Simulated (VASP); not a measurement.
# Gap, carriers and strain in CdCl2, part 9 of 11

Aim: the gap of CdCl2, the masses at its band edges and their response to strain. The start is a cell from a database of measured crystal structures.

VASP 6.6.1, plane waves and PAW; the level of theory is named at each step.

So far, least gap on mesh and path (eV): step 3 (bands on a dense mesh) 3.39; step 10 (bands of the strained cell, strain hydrostatic -0.5 %) 3.40; step 12 (bands of the strained cell, strain hydrostatic 0.5 %) 3.38; step 14 (bands of the strained cell, strain along x -0.5 %) 3.40; step 16 (bands of the strained cell, strain along x 0.5 %) 3.38.

The database entry behind the starting cell has ideal inner coordinates that were not refined, so it need not match the best structure at ambient conditions.

## (18) Bands of the strained cell

Level of this step: PBEsol; plane waves and PAW (Cd, Cl) (VASP).

The input, INCAR:

```
SYSTEM = CdCl2
PREC = Accurate
ENCUT = 400
EDIFF = 1E-06
NELM = 100
ISMEAR = 0
SIGMA = 0.02
LREAL = .FALSE.
ALGO = Normal
GGA = PS
NBANDS = 26
LORBIT = 11
LWAVE = .FALSE.
LCHARG = .FALSE.
KPAR = 4
ISIF = 2
```

The input, POSCAR:

```
CdCl2
1.0
    1.9250000420      1.1058422965      5.8200000000
   -1.9250000420      1.1058422965      5.8200000000
    0.0000000000     -2.2116845921      5.8200000000
Cd Cl
1 2
Direct
    0.0000000000      0.0000000000      0.0000000000
    0.2523278511      0.2523278511      0.2521122857
    0.7476721489      0.7476721489      0.7478877143
```

The input, KPOINTS:

```
Automatic mesh
0
Gamma
8 8 8
0 0 0
```

The input, KPOINTS_OPT:

```
Line mode
16
Line-mode
Reciprocal
  0.00000000   0.00000000   0.00000000 GAMMA
 -0.50000000  -0.50000000  -1.00000000 Y

 -0.50000000  -0.50000000  -1.00000000 Y
 -0.69073517  -0.69073517  -1.11852965 F

 -0.69073517  -0.69073517  -1.11852965 F
  0.00000000   0.00000000  -0.50000000 L

  0.00000000   0.00000000  -0.50000000 L
  0.19013805  -0.19013805  -0.50000000 I

  0.80986195   0.19013805   0.50000000 I1
  0.50000000   0.50000000   0.50000000 Z

  0.50000000   0.50000000   0.50000000 Z
  0.69073517   0.69073517   0.11852965 F1

 -0.50000000  -0.50000000  -1.00000000 Y
 -0.38279498  -0.61720502  -1.00000000 X1

  0.38279498  -0.38279498   0.00000000 X
  0.00000000   0.00000000   0.00000000 GAMMA

  0.00000000   0.00000000   0.00000000 GAMMA
  0.00000000  -0.50000000  -0.50000000 N

  0.50000000   0.00000000   0.00000000 M
  0.00000000   0.00000000   0.00000000 GAMMA
```

The projector-augmented-wave data sets are Cd and Cl (PBE family, release 64).

Run with:

```console
mpirun -np 4 vasp_std
```

What it wrote:

```text
[... set-up lines as in an earlier step ...]
 entering main loop
       N       E                     dE             d eps       ncg     rms          rms(c)
DAV:   1     0.154829012835E+03    0.15483E+03   -0.10872E+04  8088   0.735E+02
DAV:   2    -0.261000163368E+00   -0.15509E+03   -0.14757E+03  9472   0.213E+02
DAV:   3    -0.889840334836E+01   -0.86374E+01   -0.85996E+01  9726   0.519E+01
DAV:   4    -0.897143518432E+01   -0.73032E-01   -0.73011E-01  9614   0.488E+00
[...]
DAV:  11    -0.841548801258E+01   -0.11031E-04   -0.12202E-04  8876   0.983E-02    0.298E-02
DAV:  12    -0.841549306373E+01   -0.50511E-05   -0.17116E-05  8694   0.265E-02    0.969E-03
DAV:  13    -0.841549356968E+01   -0.50595E-06   -0.17638E-06  8824   0.113E-02
   1 F= -.84154936E+01 E0= -.84154936E+01  d E =-.718509E-38
 Start KPOINTS_OPT (optional k-point list driver)
k-point batch [1-150\160]
       N       E                     dE             ncg
DAV:   1     0.319599767835E+04   -0.84917E+05     8080
DAV:   2    -0.199020620395E+05   -0.23098E+05     9466
DAV:   3    -0.211638365576E+05   -0.12618E+04     9670
DAV:   4    -0.211746801417E+05   -0.10844E+02     9692
DAV:   5    -0.211748390925E+05   -0.15895E+00     9794
DAV:   6    -0.211748421617E+05   -0.30692E-02     9882
DAV:   7    -0.211748422284E+05   -0.66752E-04     9688
DAV:   8    -0.211748422297E+05   -0.13119E-05     7558
DAV:   9    -0.211748422299E+05   -0.18697E-06     6384
k-point batch [151-160\160]
       N       E                     dE             ncg
DAV:   1     0.864988312552E+05   -0.13924E+04      520
DAV:   2     0.849041905230E+05   -0.15946E+04      596
DAV:   3     0.848151437683E+05   -0.89047E+02      638
DAV:   4     0.848143915246E+05   -0.75224E+00      640
DAV:   5     0.848143808567E+05   -0.10668E-01      664
DAV:   6     0.848143806513E+05   -0.20541E-03      638
DAV:   7     0.848143806467E+05   -0.45573E-05      648
DAV:   8     0.848143806467E+05   -0.92812E-07      478
```

It took 90 s on 4 MPI ranks of AMD EPYC 9R45, shared host; peak memory 1.8 GiB; 5.9 min of CPU time.

OUTCAR, selected parts (step 18):

```text
  Total       -0.1233426     -0.0427479      0.1430835      0.0000000     -0.0018195      0.0000000
  in kB       -2.6584312     -0.9213552      3.0839118      0.0000000     -0.0392169      0.0000000
  external PRESSURE =      -0.1652915 kB  Pullay stress =       0.0000000 kB

 POSITION                                       TOTAL-FORCE (eV/Angst)
 -----------------------------------------------------------------------------------
      0.00000      0.00000      0.00000         0.000000      0.000000     -0.000000
      0.00000      0.00048      4.40439         0.000000      0.001916     -0.000550
      0.00000     -0.00048     13.05561         0.000000     -0.001916      0.000550
 -----------------------------------------------------------------------------------
    total drift:                                0.000000     -0.000000      0.000000

  FREE ENERGIE OF THE ION-ELECTRON SYSTEM (eV)
  ---------------------------------------------------
  free  energy   TOTEN  =        -8.4154935697 eV

  energy  without entropy=       -8.4154935697  energy(sigma->0) =       -8.41549357

[... 2 parts as in an earlier step ...]

[... 1 further part left out ...]
[key lines of the parts left out:]
E-fermi :  -0.1338
```

Electronic bands along the path, in eV, zero at the valence-band top; v1 is the highest filled band, c1 the lowest empty one:

```
          point     v4     v3     v2     v1    c1    c2    c3    c4
              Γ  -0.69  -0.22  -0.22  -0.21  3.40  5.97  8.90  8.96
0.47 of the way  -1.15  -1.09  -0.68  -0.22  4.86  7.42  8.46  9.63
              Y  -1.75  -1.20  -0.10   0.00  4.41  6.48  8.83  9.42
0.47 of the way  -1.73  -1.25  -0.11  -0.02  4.46  6.51  8.89  9.46
              F  -1.66  -1.42  -0.16  -0.06  4.62  6.60  9.02  9.59
0.53 of the way  -1.70  -1.26  -0.26  -0.16  4.57  6.81  9.00  9.60
              L  -1.60  -1.57  -0.65  -0.34  4.95  7.26  9.30  9.77
0.47 of the way  -1.96  -1.81  -0.48  -0.48  5.24  8.04  9.11  9.24
              I  -2.14  -1.75  -0.46  -0.34  5.25  8.06  8.47  9.50
     jump to I1  -2.14  -1.75  -0.46  -0.34  5.25  8.06  8.47  9.50
0.47 of the way  -1.40  -0.87  -0.70  -0.24  5.02  7.79  8.28  9.04
              Z  -0.82  -0.81  -0.11  -0.10  4.52  6.04  9.20  9.25
0.47 of the way  -1.32  -0.88  -0.71  -0.13  4.89  7.20  8.84  9.54
             F1  -1.66  -1.42  -0.16  -0.06  4.62  6.60  9.02  9.59
      jump to Y  -1.75  -1.20  -0.10   0.00  4.41  6.48  8.83  9.42
0.53 of the way  -1.92  -1.22  -0.29  -0.08  4.67  6.91  8.72  9.32
             X1  -2.18  -1.46  -0.43  -0.28  5.08  7.75  8.35  9.60
      jump to X  -2.18  -1.46  -0.43  -0.28  5.08  7.75  8.35  9.60
0.53 of the way  -1.90  -1.08  -0.70  -0.02  5.08  7.51  8.13  9.58
              Γ  -0.69  -0.22  -0.22  -0.21  3.40  5.97  8.90  8.96
0.47 of the way  -1.16  -1.15  -0.18  -0.10  4.69  6.74  8.17  9.68
              N  -1.73  -1.21  -0.08   0.00  4.42  6.51  8.84  9.48
      jump to M  -1.60  -1.55  -0.65  -0.33  4.97  7.29  9.30  9.77
0.47 of the way  -1.39  -1.16  -0.31  -0.29  4.86  7.14  8.31  9.78
              Γ  -0.69  -0.22  -0.22  -0.21  3.40  5.97  8.90  8.96
```

Of the projections kept (Cd, Cl), the largest for each band there; the rest of the weight can lie on other orbitals:

```
point       v4       v3       v2       v1       c1       c2       c3       c4
    Γ  Cl 0.97  Cl 0.99  Cl 0.86  Cl 0.86  Cd 0.51  Cd 0.72  Cd 0.94  Cd 0.94
    Y  Cl 0.93  Cl 0.95  Cl 0.87  Cl 0.90  Cd 0.68  Cd 0.55  Cd 0.90  Cd 0.78
    F  Cl 0.93  Cl 0.94  Cl 0.87  Cl 0.89  Cd 0.65  Cd 0.53  Cd 0.60  Cd 0.75
    L  Cl 0.95  Cl 0.93  Cl 0.86  Cl 0.87  Cd 0.61  Cd 0.57  Cd 0.50  Cl 0.53
    I  Cl 0.84  Cl 0.90  Cl 0.90  Cl 0.89  Cd 0.57  Cd 0.59  Cl 0.60  Cd 0.50
   I1  Cl 0.84  Cl 0.90  Cl 0.90  Cl 0.89  Cd 0.57  Cd 0.59  Cl 0.60  Cd 0.50
```

Between step 8 and this run (strain along y -0.5 %) the value for the least gap on mesh and path moves from 3.39 eV to 3.40 eV.

## (19) Strained cell, atoms relaxed

Changes to INCAR since step 18:

```diff
@@ -10,3 +10,3 @@
 GGA = PS
-NBANDS = 26
+NBANDS = 19
 LORBIT = 11
@@ -15,2 +15,5 @@
 KPAR = 4
+IBRION = 2
+NSW = 30
 ISIF = 2
+EDIFFG = -0.003
```

The input, POSCAR:

```
CdCl2
1.0
    1.9250000420      1.1169562895      5.8200000000
   -1.9250000420      1.1169562895      5.8200000000
    0.0000000000     -2.2339125779      5.8200000000
Cd Cl
1 2
Direct
    0.0000000000      0.0000000000      0.0000000000
    0.2525217022      0.2525217022      0.2525217022
    0.7474782978      0.7474782978      0.7474782978
```

KPOINTS is that of step 18.

Run with:

```console
mpirun -np 4 vasp_std
```

What it wrote:

```text
[... set-up lines as in an earlier step ...]
 entering main loop
       N       E                     dE             d eps       ncg     rms          rms(c)
DAV:   1     0.157338917697E+03    0.15734E+03   -0.11318E+04  5804   0.100E+03
DAV:   2     0.361097772159E+00   -0.15698E+03   -0.15212E+03  6938   0.266E+02
DAV:   3    -0.888173588412E+01   -0.92428E+01   -0.92146E+01  6715   0.668E+01
DAV:   4    -0.897723610523E+01   -0.95500E-01   -0.95466E-01  7320   0.707E+00
[...]
DAV:  11    -0.841509660122E+01    0.30796E-06   -0.96822E-05  6471   0.110E-01    0.218E-02
DAV:  12    -0.841510858011E+01   -0.11979E-04   -0.21266E-05  6108   0.400E-02    0.545E-03
DAV:  13    -0.841510884515E+01   -0.26504E-06   -0.24130E-06  7072   0.192E-02
   1 F= -.84151088E+01 E0= -.84151088E+01  d E =-.841511E+01
[...]
N       E                     dE             d eps       ncg     rms          rms(c)
DAV:   1    -0.841516081160E+01   -0.52231E-04   -0.81367E-03  5718   0.423E-01    0.485E-02
DAV:   2    -0.841518816849E+01   -0.27357E-04   -0.29856E-04  6377   0.104E-01    0.160E-02
DAV:   3    -0.841518749120E+01    0.67729E-06   -0.26972E-06  7228   0.119E-02
   2 F= -.84151875E+01 E0= -.84151875E+01  d E =-.786460E-04
 trial-energy change:   -0.000079  1 .order   -0.000077   -0.000092   -0.000063
 step:   3.1967(harm=  3.1967)  dis= 0.00474  next Energy=    -8.415255 (dE=-0.147E-03)
[...]
N       E                     dE             d eps       ncg     rms          rms(c)
DAV:   1    -0.841513826088E+01    0.49908E-04   -0.38679E-02  5718   0.921E-01    0.106E-01
DAV:   2    -0.841526539668E+01   -0.12714E-03   -0.14052E-03  6402   0.225E-01    0.355E-02
DAV:   3    -0.841526230858E+01    0.30881E-05   -0.12375E-05  7263   0.256E-02    0.238E-02
DAV:   4    -0.841526135441E+01    0.95418E-06   -0.16330E-05  6068   0.218E-02    0.648E-03
DAV:   5    -0.841526132302E+01    0.31385E-07   -0.24543E-06  5775   0.914E-03
   3 F= -.84152613E+01 E0= -.84152613E+01  d E =-.152478E-03
[...]
reached required accuracy - stopping structural energy minimisation
```

Elapsed: 67 s, on 4 MPI ranks; peak memory 1.3 GiB; 4.4 min of CPU time.

From OUTCAR (step 19):

```text
  Total       -0.2242738     -0.3031278      0.0916726      0.0000000      0.0009395      0.0000000
  in kB       -4.7857269     -6.4683758      1.9561797      0.0000000      0.0200478      0.0000000
  external PRESSURE =      -3.0993077 kB  Pullay stress =       0.0000000 kB

 POSITION                                       TOTAL-FORCE (eV/Angst)
 -----------------------------------------------------------------------------------
     -0.00000      0.00000      0.00000        -0.000000     -0.000000      0.000000
      0.00000     -0.00033      4.41377         0.000000     -0.001559      0.000444
      0.00000      0.00033     13.04623         0.000000      0.001559     -0.000444
 -----------------------------------------------------------------------------------
    total drift:                               -0.000000     -0.000000      0.000000

  FREE ENERGIE OF THE ION-ELECTRON SYSTEM (eV)
  ---------------------------------------------------
  free  energy   TOTEN  =        -8.4152613230 eV

  energy  without entropy=       -8.4152613230  energy(sigma->0) =       -8.41526132

[... 2 parts as in an earlier step ...]

[... 2 further parts left out ...]
[key lines of the parts left out:]
E-fermi :  -0.2711
```

## (20) Bands of the strained cell

Changes to INCAR since step 19:

```diff
@@ -10,3 +10,3 @@
 GGA = PS
-NBANDS = 19
+NBANDS = 26
 LORBIT = 11
@@ -15,5 +15,2 @@
 KPAR = 4
-IBRION = 2
-NSW = 30
 ISIF = 2
-EDIFFG = -0.003
```

The input, POSCAR:

```
CdCl2
1.0
    1.9250000420      1.1169562895      5.8200000000
   -1.9250000420      1.1169562895      5.8200000000
    0.0000000000     -2.2339125779      5.8200000000
Cd Cl
1 2
Direct
    0.0000000000      0.0000000000      0.0000000000
    0.2527433735      0.2527433735      0.2528930473
    0.7472566265      0.7472566265      0.7471069527
```

KPOINTS is that of step 19.

The input, KPOINTS_OPT:

```
Line mode
16
Line-mode
Reciprocal
  0.00000000   0.00000000   0.00000000 GAMMA
  0.50000000   0.50000000   1.00000000 Y

  0.50000000   0.50000000   1.00000000 Y
  0.69122139   0.69122139   1.11755721 F

  0.69122139   0.69122139   1.11755721 F
  0.00000000   0.00000000   0.50000000 L

  0.00000000   0.00000000   0.50000000 L
  0.19180480  -0.19180480   0.50000000 I

 -0.19180480  -0.80819520  -0.50000000 I1
 -0.50000000  -0.50000000  -0.50000000 Z

 -0.50000000  -0.50000000  -0.50000000 Z
 -0.69122139  -0.69122139  -0.11755721 F1

  0.50000000   0.50000000   1.00000000 Y
  0.61887177   0.38112823   1.00000000 X1

  0.38112823  -0.38112823   0.00000000 X
  0.00000000   0.00000000   0.00000000 GAMMA

  0.00000000   0.00000000   0.00000000 GAMMA
  0.50000000   0.00000000   0.50000000 N

  0.00000000  -0.50000000   0.00000000 M
  0.00000000   0.00000000   0.00000000 GAMMA
```

Run with:

```console
mpirun -np 4 vasp_std
```

What it wrote:

```text
[... set-up lines as in an earlier step ...]
 entering main loop
       N       E                     dE             d eps       ncg     rms          rms(c)
DAV:   1     0.153817186798E+03    0.15382E+03   -0.10780E+04  8096   0.732E+02
DAV:   2    -0.361610516297E+00   -0.15418E+03   -0.14677E+03  9380   0.212E+02
DAV:   3    -0.890423142171E+01   -0.85426E+01   -0.85060E+01  9626   0.518E+01
DAV:   4    -0.897591660260E+01   -0.71685E-01   -0.71665E-01  9652   0.483E+00
[...]
DAV:  11    -0.841525482141E+01   -0.12312E-04   -0.11816E-04  8842   0.960E-02    0.293E-02
DAV:  12    -0.841526031936E+01   -0.54980E-05   -0.16891E-05  8620   0.262E-02    0.915E-03
DAV:  13    -0.841526085390E+01   -0.53454E-06   -0.17799E-06  8900   0.113E-02
   1 F= -.84152609E+01 E0= -.84152609E+01  d E =-.751507E-26
 Start KPOINTS_OPT (optional k-point list driver)
k-point batch [1-150\160]
       N       E                     dE             ncg
DAV:   1     0.293614437975E+04   -0.87038E+05     8088
DAV:   2    -0.201416436498E+05   -0.23078E+05     9496
DAV:   3    -0.214152546715E+05   -0.12736E+04     9510
DAV:   4    -0.214262731928E+05   -0.11019E+02     9656
DAV:   5    -0.214264353475E+05   -0.16215E+00     9928
DAV:   6    -0.214264384905E+05   -0.31429E-02     9808
DAV:   7    -0.214264385594E+05   -0.68915E-04     9714
DAV:   8    -0.214264385607E+05   -0.13527E-05     7540
DAV:   9    -0.214264385609E+05   -0.19510E-06     6540
k-point batch [151-160\160]
       N       E                     dE             ncg
DAV:   1     0.877465964482E+05   -0.16737E+04      536
DAV:   2     0.861583726250E+05   -0.15882E+04      612
DAV:   3     0.860642003132E+05   -0.94172E+02      652
DAV:   4     0.860633257485E+05   -0.87456E+00      616
DAV:   5     0.860633135589E+05   -0.12190E-01      672
DAV:   6     0.860633133202E+05   -0.23870E-03      624
DAV:   7     0.860633133148E+05   -0.53809E-05      656
DAV:   8     0.860633133147E+05   -0.11097E-06      480
```

Wall time 90 s (4 MPI ranks); peak memory 1.8 GiB.

From OUTCAR (step 20):

```text
  Total       -0.2192404     -0.2983090      0.1009005      0.0000000      0.0010064      0.0000000
  in kB       -4.6783205     -6.3655467      2.1530927      0.0000000      0.0214746      0.0000000
  external PRESSURE =      -2.9635915 kB  Pullay stress =       0.0000000 kB

 POSITION                                       TOTAL-FORCE (eV/Angst)
 -----------------------------------------------------------------------------------
      0.00000      0.00000      0.00000         0.000000     -0.000000     -0.000000
      0.00000     -0.00033      4.41377         0.000000     -0.001578      0.000764
      0.00000      0.00033     13.04623         0.000000      0.001578     -0.000764
 -----------------------------------------------------------------------------------
    total drift:                               -0.000000     -0.000000     -0.000000

  FREE ENERGIE OF THE ION-ELECTRON SYSTEM (eV)
  ---------------------------------------------------
  free  energy   TOTEN  =        -8.4152608539 eV

  energy  without entropy=       -8.4152608539  energy(sigma->0) =       -8.41526085

[... 2 parts as in an earlier step ...]

[... 1 further part left out ...]
[key lines of the parts left out:]
E-fermi :  -0.2452
```

Electronic bands along the path, in eV, zero at the valence-band top; v1 is the highest filled band, c1 the lowest empty one:

```
          point     v4     v3     v2     v1    c1    c2    c3    c4
              Γ  -0.70  -0.23  -0.22  -0.20  3.37  5.95  8.85  8.90
0.47 of the way  -1.14  -1.07  -0.67  -0.20  4.82  7.40  8.40  9.64
              Y  -1.72  -1.18  -0.08   0.00  4.43  6.53  8.87  9.50
0.47 of the way  -1.70  -1.24  -0.10  -0.01  4.48  6.56  8.92  9.53
              F  -1.63  -1.40  -0.14  -0.06  4.63  6.64  9.03  9.66
0.47 of the way  -1.69  -1.20  -0.18  -0.12  4.53  6.76  8.97  9.60
              L  -1.57  -1.55  -0.64  -0.32  4.95  7.30  9.36  9.79
0.53 of the way  -2.01  -1.84  -0.48  -0.44  5.27  8.26  9.13  9.13
              I  -2.13  -1.70  -0.44  -0.33  5.22  8.08  8.47  9.41
     jump to I1  -2.13  -1.70  -0.44  -0.33  5.22  8.08  8.47  9.41
0.47 of the way  -1.40  -0.83  -0.69  -0.25  4.98  7.70  8.26  9.08
              Z  -0.82  -0.81  -0.13  -0.11  4.47  6.02  9.14  9.19
0.47 of the way  -1.31  -0.86  -0.69  -0.12  4.86  7.20  8.79  9.54
             F1  -1.63  -1.40  -0.14  -0.06  4.63  6.64  9.03  9.66
      jump to Y  -1.72  -1.18  -0.08   0.00  4.43  6.53  8.87  9.50
0.53 of the way  -1.90  -1.21  -0.28  -0.08  4.69  6.98  8.76  9.36
             X1  -2.17  -1.46  -0.41  -0.27  5.09  7.84  8.38  9.61
      jump to X  -2.17  -1.46  -0.41  -0.27  5.09  7.84  8.38  9.61
0.47 of the way  -2.07  -1.22  -0.77  -0.02  5.14  7.60  8.39  9.60
              Γ  -0.70  -0.23  -0.22  -0.20  3.37  5.95  8.85  8.90
0.53 of the way  -1.28  -1.23  -0.17  -0.08  4.76  6.63  8.44  9.66
              N  -1.75  -1.17  -0.10   0.00  4.41  6.51  8.86  9.44
      jump to M  -1.58  -1.56  -0.63  -0.33  4.93  7.27  9.36  9.79
0.53 of the way  -1.19  -1.09  -0.29  -0.26  4.67  7.07  8.04  9.59
              Γ  -0.70  -0.23  -0.22  -0.20  3.37  5.95  8.85  8.90
```

Of the projections kept (Cd, Cl), the largest for each band there; the rest of the weight can lie on other orbitals:

```
point       v4       v3       v2       v1       c1       c2       c3       c4
    Γ  Cl 0.97  Cl 0.86  Cl 0.86  Cl 0.99  Cd 0.52  Cd 0.73  Cd 0.94  Cd 0.94
    Y  Cl 0.93  Cl 0.95  Cl 0.87  Cl 0.90  Cd 0.67  Cd 0.55  Cd 0.90  Cd 0.78
    F  Cl 0.93  Cl 0.94  Cl 0.88  Cl 0.90  Cd 0.64  Cd 0.53  Cd 0.59  Cd 0.75
    L  Cl 0.95  Cl 0.93  Cl 0.87  Cl 0.87  Cd 0.61  Cd 0.57  Cd 0.50  Cl 0.53
    I  Cl 0.85  Cl 0.90  Cl 0.90  Cl 0.89  Cd 0.57  Cd 0.59  Cl 0.60  Cd 0.51
   I1  Cl 0.85  Cl 0.90  Cl 0.90  Cl 0.89  Cd 0.57  Cd 0.59  Cl 0.60  Cd 0.51
```

Between step 8 and this run (strain along y 0.5 %) the value for the least gap on mesh and path moves from 3.39 eV to 3.37 eV.

(Continued in part 10 of 11.)

[Lines on the potential files, build, host, timing and source positions are cut from VASP's logs without a mark.]

[Logs are printed without paths, hosts, clocks, repeated set-up lines and the standing remarks that a program may print on its own settings, such as how far it seeks lower states.]

[Hosts, paths, dates, database ids (printed as entryN), source tags and the programs' standing remarks are cut or masked in the printed files.]

[In band tables of VASP the shares of atoms and orbitals are scaled to a sum of 1 inside the atoms' spheres.]
